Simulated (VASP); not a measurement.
# BaAl2 (Fd-3m) in VASP: single point with r2SCAN

Aim: the single point of BaAl2 with r2SCAN.

All numbers are computed with VASP 6.6.1; they aren't measurements. Logs are shortened: lines on timing, memory, paths and dates and some standing lists are left out, and cuts for length are marked.

### Step 1. The cell of the first run

The structure is cubic, space group Fd-3m (No. 227). The conventional cell has a = 8.530 Å, b = 8.530 Å, c = 8.530 Å, α = 90.00°, β = 90.00°, γ = 90.00°. Within 4.6 Å of Ba (site symmetry -43m) lie 12 Al at 3.54 Å and 4 Ba at 3.69 Å. Al (site symmetry -3m) has 6 Al at 3.02 Å and 6 Ba at 3.54 Å within 4.0 Å.

### Step 2. Single point, r2SCAN

POSCAR

```
BaAl2
1.0
    0.0000000000      4.2650623502      4.2650623502
    4.2650623502      0.0000000000      4.2650623502
    4.2650623502      4.2650623502      0.0000000000
Ba Al
2 4
Direct
    0.2500000000      0.2500000000      0.2500000000
    0.0000000000      0.0000000000      0.0000000000
    0.6250000000      0.6250000000      0.1250000000
    0.6250000000      0.1250000000      0.6250000000
    0.1250000000      0.6250000000      0.6250000000
    0.6250000000      0.6250000000      0.6250000000
```

INCAR.step1

```
  PREC = Accurate
  ENCUT = 520
  ISMEAR = -1
  SIGMA = 0.05
  LREAL = False
  LASPH = True
  NELM = 80
  NBANDS = 25
  GGA = PE
  ALGO = Normal
  EDIFF = 1E-4
  LWAVE = True
  LCHARG = False
```

INCAR.step2

```
  PREC = Accurate
  ENCUT = 520
  EDIFF = 1E-6
  ISMEAR = -1
  SIGMA = 0.05
  LREAL = False
  LASPH = True
  NELM = 80
  ALGO = Normal
  ISIF = 2
  LWAVE = False
  LCHARG = False
  METAGGA = R2SCAN
  LMIXTAU = True
  NBANDS = 25
  ISTART = 1
```

KPOINTS

```
regular mesh
0
Gamma
  8 8 8
```

Potentials or basis: VASP PAW PBE potentials, release 64 (Ba_sv, Al).

On the command line:

```bash
cat potpaw_PBE.64/Ba_sv/POTCAR potpaw_PBE.64/Al/POTCAR > POTCAR
cp INCAR.step1 INCAR
mpirun -np 1 vasp_std > vasp.out
cp INCAR.step2 INCAR
mpirun -np 1 vasp_std > vasp.out
```

OUTCAR:

```text
PREC = Accurate
   ENCUT = 520
   EDIFF = 1E-6
   ISMEAR = -1
   LREAL = False
   LASPH = True
   NELM = 80
   ISIF = 2
   METAGGA = R2SCAN
   ISTART = 1

 ion  position               nearest neighbor table
   1  0.250  0.250  0.250-   3 3.54   4 3.54   5 3.54   6 3.54   5 3.54   4 3.54   3 3.54   5 3.54
                             6 3.54   3 3.54   4 3.54   6 3.54   2 3.69   2 3.69   2 3.69   2 3.69
   2  0.000  0.000  0.000-   4 3.54   5 3.54   6 3.54   3 3.54   4 3.54   5 3.54   4 3.54   5 3.54
                             6 3.54   3 3.54   3 3.54   6 3.54   1 3.69   1 3.69   1 3.69   1 3.69
   3  0.625  0.625  0.125-   6 3.02   4 3.02   5 3.02   6 3.02   4 3.02   5 3.02   1 3.54   2 3.54
                             2 3.54   1 3.54   2 3.54   1 3.54
   4  0.625  0.125  0.625-   6 3.02   3 3.02   3 3.02   5 3.02   6 3.02   5 3.02   1 3.54   1 3.54
                             2 3.54   2 3.54   1 3.54   2 3.54
   5  0.125  0.625  0.625-   6 3.02   3 3.02   4 3.02   3 3.02   4 3.02   6 3.02   2 3.54   1 3.54
                             1 3.54   2 3.54   1 3.54   2 3.54
   6  0.625  0.625  0.625-   3 3.02   4 3.02   5 3.02   3 3.02   4 3.02   5 3.02   2 3.54   1 3.54
                             2 3.54   1 3.54   2 3.54   1 3.54

  LATTYP: Found a face centered cubic cell.
 ALAT       =     8.5301247004

  Lattice vectors:

 A1 = (   0.0000000000,   4.2650623502,   4.2650623502)
 A2 = (   4.2650623502,   0.0000000000,   4.2650623502)
 A3 = (   4.2650623502,   4.2650623502,   0.0000000000)

Analysis of symmetry for initial positions (statically):
=====================================================================
 Subroutine PRICEL returns:
 Original cell was already a primitive cell.

 Routine SETGRP: Setting up the symmetry group for a
 face centered cubic supercell.

 Subroutine GETGRP returns: Found 48 space group operations
 (whereof 24 operations were pure point group operations)
 out of a pool of 48 trial point group operations.

The static configuration has the point symmetry T_d .
 The point group associated with its full space group is O_h .

Analysis of symmetry for dynamics (positions and initial velocities):
=====================================================================
 Subroutine PRICEL returns:
 Original cell was already a primitive cell.

 Routine SETGRP: Setting up the symmetry group for a
 face centered cubic supercell.

 Subroutine GETGRP returns: Found 48 space group operations
 (whereof 24 operations were pure point group operations)
 out of a pool of 48 trial point group operations.

The dynamic configuration has the point symmetry T_d .
 The point group associated with its full space group is O_h .

 Subroutine INISYM returns: Found 48 space group operations
 (whereof 24 operations are pure point group operations),
 and found     1 'primitive' translations

----------------------------------------------------------------------------------------

                                     Primitive cell

  volume of cell :     155.1694

  direct lattice vectors                    reciprocal lattice vectors
     0.000000000  4.265062350  4.265062350    -0.117231580  0.117231580  0.117231580
     4.265062350  0.000000000  4.265062350     0.117231580 -0.117231580  0.117231580
     4.265062350  4.265062350  0.000000000     0.117231580  0.117231580 -0.117231580

  length of vectors
     6.031709020  6.031709020  6.031709020     0.203051054  0.203051054  0.203051054

  position of ions in fractional coordinates (direct lattice)
     0.250000000  0.250000000  0.250000000
     0.000000000  0.000000000  0.000000000
     0.625000000  0.625000000  0.125000000
     0.625000000  0.125000000  0.625000000
     0.125000000  0.625000000  0.625000000
     0.625000000  0.625000000  0.625000000

  ion indices of the primitive-cell ions
   primitive index   ion index
                 1           1
                 2           2
                 3           3
                 4           4
                 5           5
                 6           6

----------------------------------------------------------------------------------------

 KPOINTS: regular mesh

Automatic generation of k-mesh.
 Grid dimensions read from file:
 generate k-points for:    8    8    8

 Generating k-lattice:

  Cartesian coordinates                     Fractional coordinates (reciprocal lattice)
    -0.014653948  0.014653948  0.014653948     0.125000000  0.000000000  0.000000000
     0.014653948 -0.014653948  0.014653948     0.000000000  0.125000000  0.000000000
     0.014653948  0.014653948 -0.014653948     0.000000000  0.000000000  0.125000000

  Length of vectors
     0.025381382  0.025381382  0.025381382

  Shift w.r.t. Gamma in fractional coordinates (k-lattice)
     0.000000000  0.000000000  0.000000000

 Subroutine IBZKPT returns following result:
 ===========================================

 Found     29 irreducible k-points:

 Following reciprocal coordinates:
            Coordinates               Weight
  0.000000  0.000000  0.000000      1.000000
  0.125000  0.000000  0.000000      8.000000
  0.250000  0.000000  0.000000      8.000000
  0.375000  0.000000  0.000000      8.000000
  0.500000  0.000000  0.000000      4.000000
  0.125000  0.125000  0.000000      6.000000
[... 16 lines left out ...]
  0.500000  0.250000  0.125000     48.000000
 -0.375000  0.250000  0.125000     24.000000
 [... further k-points ...]
   k-points           NKPTS =     29   k-points in BZ     NKDIM =     29   number of bands    NBANDS=     25
   number of dos      NEDOS =    301   number of ions     NIONS =      6
   total plane-waves  NPLWV = 110592
   dimension x,y,z NGX =    48 NGY =   48 NGZ =   48
   dimension x,y,z NGXF=    96 NGYF=   96 NGZF=   96
   ions per type =               2   4
   NGX,Y,Z   is equivalent  to a cutoff of  13.23, 13.23, 13.23 a.u.
   NGXF,Y,Z  is equivalent  to a cutoff of  26.46, 26.46, 26.46 a.u.
 SYSTEM =  unknown system
   PREC   = accura    normal or accurate (medium, high low for compatibility)
   ISTART =      1    job   : 0-new  1-cont  2-samecut
   ICHARG =      0    charge: 1-file 2-atom 10-const
   ISPIN  =      1    spin polarized calculation?
   LNONCOLLINEAR =      F non collinear calculations
   LSORBIT =      F    spin-orbit coupling
   LASPH  =      T    aspherical Exc in radial PAW
   ENCUT  =  520.0 eV  38.22 Ry    6.18 a.u.  11.21 11.21 11.21*2*pi/ulx,y,z
   NELM   =     80;   NELMIN=  2; NELMDL=  0     # of ELM steps
   EDIFF  = 0.1E-05   stopping-criterion for ELM
   LREAL  =      F    real-space projection
   EDIFFG = 0.1E-04   stopping-criterion for IOM
   NSW    =      0    number of steps for IOM
   IBRION =     -1    ionic relax: 0-MD 1-quasi-New 2-CG
   NFREE  =      0    steps in history (QN), initial steepest desc. (CG)
   ISIF   =      2    stress and relaxation
   ISYM   =      2    0-nonsym 1-usesym 2-fastsym
   POTIM  = 0.5000    time-step for ionic-motion
   TEBEG  =    0.0;   TEEND  =   0.0 temperature during run
   PSTRESS=    0.0 pullay stress
   NELECT =      32.0000    total number of electrons
   NUPDOWN=      -1.0000    fix difference up-down
   EMIN   =  10.00;   EMAX   =-10.00  energy-range for DOS
   EFERMI =   0.00;   METHOD = LEGACY
   ISMEAR =    -1;   SIGMA  =   0.05  broadening in eV -4-tet -1-fermi 0-gaus
   EFERMI_NEDOS =   21; number of points for ismear=-14 and -15
   IALGO  =     38    algorithm
   IMIX   =      4    mixing-type and parameters
     AMIX     =   0.40;   BMIX     =  1.00
     AMIX_MAG =   1.60;   BMIX_MAG =  1.00
  volume/ion in A,a.u.               =      25.86       174.52
  Fermi-wavevector in a.u.,A,eV,Ry     =   0.967214  1.827770 12.728302  0.935504
  Thomas-Fermi vector in A             =   2.097081
   LORBIT       =      0    0 simple, 1 ext, 2 COOP (PROOUT), +10 PAW based schemes
   METAGGA = R2SCAN    functional components
   LHFCALC =     F    Hartree Fock is set to
   AEXX    =    0.0000 exact exchange contribution
   IVDW    =     0    specifies the selected vdW correction
   LEPSILON=     F    determine dielectric tensor
   LRPA    =     F    only Hartree local field effects (RPA)
 non-spin polarized calculation
  energy-cutoff  :      520.00
  volume of cell :      155.17
 maximum number of plane-waves:      4279
 NGX is ok and might be reduce to    48
   NGX = 23   NGY = 23   NGZ = 23

 number of electron      32.0000001 magnetization

 Free energy of the ion-electron system (eV)
  ---------------------------------------------------
  ext. energy  EPLUGINS =         0.00000000
  ---------------------------------------------------
  free energy    TOTEN  =       -81.06750153 eV

  energy without entropy =      -81.03821865  energy(sigma->0) =      -81.05286009

 E-fermi :   4.6982     XC(G=0):  -9.9419

 val. band max:        4.6805375171   @ k =  -0.3750   0.2500   0.1250
 cond. band min:       4.6987705492   @ k =   0.3750   0.2500   0.0000
 fundamental gap:      0.0182330321
 Fermi energy:         4.6982093501

 k-point     1 :       0.0000    0.0000    0.0000
  band No.  band energies     occupation
      1     -24.1336      2.00000
      2     -23.8621      2.00000
      3      -9.2625      2.00000
      4      -9.2625      2.00000
      5      -9.2625      2.00000
      6      -8.6988      2.00000
[... 17 lines left out ...]
     24       9.8062      0.00000
     25      10.2784      0.00000

 k-point     2 :       0.1250    0.0000    0.0000
  band No.  band energies     occupation
      1     -24.1260      2.00000
      2     -23.8699      2.00000
      3      -9.2805      2.00000
      4      -9.2805      2.00000
      5      -9.2802      2.00000
      6      -8.6985      2.00000
[... 17 lines left out ...]
     24       9.3743      0.00000
     25       9.9103      0.00000

 k-point     3 :       0.2500    0.0000    0.0000
  band No.  band energies     occupation
      1     -24.1054      2.00000
      2     -23.8910      2.00000
      3      -9.3311      2.00000
      4      -9.3197      2.00000
      5      -9.3197      2.00000
      6      -8.6847      2.00000
[... 17 lines left out ...]
     24       8.7674      0.00000
     25       9.9178      0.00000

 k-point     4 :       0.3750    0.0000    0.0000
  band No.  band energies     occupation
      1     -24.0797      2.00000
      2     -23.9172      2.00000
      3      -9.3897      2.00000
      4      -9.3544      2.00000
      5      -9.3544      2.00000
      6      -8.6566      2.00000
[... 17 lines left out ...]
     24       8.7889      0.00000
     25       9.7699      0.00000

 k-point     5 :       0.5000    0.0000    0.0000
  band No.  band energies     occupation
      1     -24.0662      2.00000
      2     -23.9308      2.00000
      3      -9.4153      2.00000
      4      -9.3677      2.00000
      5      -9.3677      2.00000
      6      -8.6420      2.00000
[... 17 lines left out ...]
     24       8.3335      0.00000
     25       9.5316      0.00000

 k-point     6 :       0.1250    0.1250    0.0000
  band No.  band energies     occupation
      1     -24.1233      2.00000
      2     -23.8726      2.00000
      3      -9.3043      2.00000
      4      -9.3043      2.00000
      5      -9.2441      2.00000
      6      -8.7389      2.00000
[... 17 lines left out ...]
     24       9.6137      0.00000
     25       9.6137      0.00000
[... 393 lines left out ...]
 k-point    21 :       0.5000    0.5000    0.0000
  band No.  band energies     occupation
      1     -23.9987      2.00000
      2     -23.9987      2.00000
      3      -9.4844      2.00000
      4      -9.4844      2.00000
      5      -9.0395      2.00000
      6      -9.0395      2.00000
[... 17 lines left out ...]
     24       9.0254      0.00000
     25       9.8854      0.00000

 k-point    22 :       0.3750    0.2500    0.1250
  band No.  band energies     occupation
      1     -24.0869      2.00000
      2     -23.9098      2.00000
      3      -9.4297      2.00000
      4      -9.3717      2.00000
      5      -9.2181      2.00000
      6      -8.7946      2.00000
[... 17 lines left out ...]
     24       8.6540      0.00000
     25       8.9154      0.00000

 k-point    23 :       0.5000    0.2500    0.1250
  band No.  band energies     occupation
      1     -24.0611      2.00000
      2     -23.9360      2.00000
      3      -9.4920      2.00000
      4      -9.4022      2.00000
      5      -9.2038      2.00000
      6      -8.8055      2.00000
[... 17 lines left out ...]
     24       8.7068      0.00000
     25       8.8917      0.00000

 k-point    24 :      -0.3750    0.2500    0.1250
  band No.  band energies     occupation
      1     -24.0465      2.00000
      2     -23.9508      2.00000
      3      -9.5162      2.00000
      4      -9.4155      2.00000
      5      -9.1997      2.00000
      6      -8.8054      2.00000
[... 17 lines left out ...]
     24       9.0364      0.00000
     25       9.1768      0.00000

 [... further k-points ...]

------------------------ aborting loop because EDIFF is reached ----------------------------------------

  FORCE on cell =-STRESS in cart. coord.  units (eV):
  Direction    XX          YY          ZZ          XY          YZ          ZX
  --------------------------------------------------------------------------------------
  -------------------------------------------------------------------------------------
  Total        0.1094722      0.1094722      0.1094722      0.0000000      0.0000000      0.0000000
  in kB        1.1303380      1.1303380      1.1303380      0.0000000      0.0000000      0.0000000
  external PRESSURE =       1.1303380 kB  Pullay stress =       0.0000000 kB

 VOLUME and BASIS-vectors are now :
 -----------------------------------------------------------------------------
  energy-cutoff  :      520.00
  volume of cell :      155.17
      direct lattice vectors                 reciprocal lattice vectors
     0.000000000  4.265062350  4.265062350    -0.117231580  0.117231580  0.117231580
     4.265062350  0.000000000  4.265062350     0.117231580 -0.117231580  0.117231580
     4.265062350  4.265062350  0.000000000     0.117231580  0.117231580 -0.117231580

 POSITION                                       TOTAL-FORCE (eV/Angst)
 -----------------------------------------------------------------------------------
      2.13253      2.13253      2.13253        -0.000000     -0.000000     -0.000000
      0.00000      0.00000      0.00000         0.000000      0.000000      0.000000
      3.19880      3.19880      5.33133        -0.000000      0.000000     -0.000000
      3.19880      5.33133      3.19880        -0.000000      0.000000     -0.000000
      5.33133      3.19880      3.19880        -0.000000      0.000000     -0.000000
      5.33133      5.33133      5.33133        -0.000000      0.000000     -0.000000
 -----------------------------------------------------------------------------------
    total drift:                               -0.000000      0.000000     -0.000000

  FREE ENERGIE OF THE ION-ELECTRON SYSTEM (eV)
  ---------------------------------------------------
  free  energy   TOTEN  =       -81.0675015274 eV

  energy  without entropy=      -81.0382186506  energy(sigma->0) =      -81.05286009
```

Run time: 6.3 min. Hardware: 1 thread of Intel Xeon Platinum 8259CL at 2.50GHz (Skylake/Cascade Lake), shared host; peak memory 0.41 GiB.

Results:

```yaml
Free_energy: -81.0675 eV
Pressure: 0.1 GPa
Band_gap_on_the_k_mesh: zero (bands 16 and 17 overlap by 2.43 eV)
```

Levels at points of the mesh, in eV from the Fermi level:
| k point | band 14 | band 15 | band 16 | band 17 | band 18 | band 19 |
| --- | --- | --- | --- | --- | --- | --- |
| (0.00, 0.00, 0.00) | -1.72 | -1.72 | -1.57 | -1.57 | -1.57 | 2.52 |
| (0.50, 0.00, 0.00) | -1.13 | -1.13 | 0.86 | 0.86 | 1.23 | 2.17 |
| (0.50, 0.50, 0.00) | -2.07 | 0.30 | 0.30 | 1.25 | 1.25 | 1.25 |

Caveat: the PAW data sets were made with another functional, which shifts forces and pressure a little; spin-orbit coupling is left out, which moves the levels of the heavy elements.
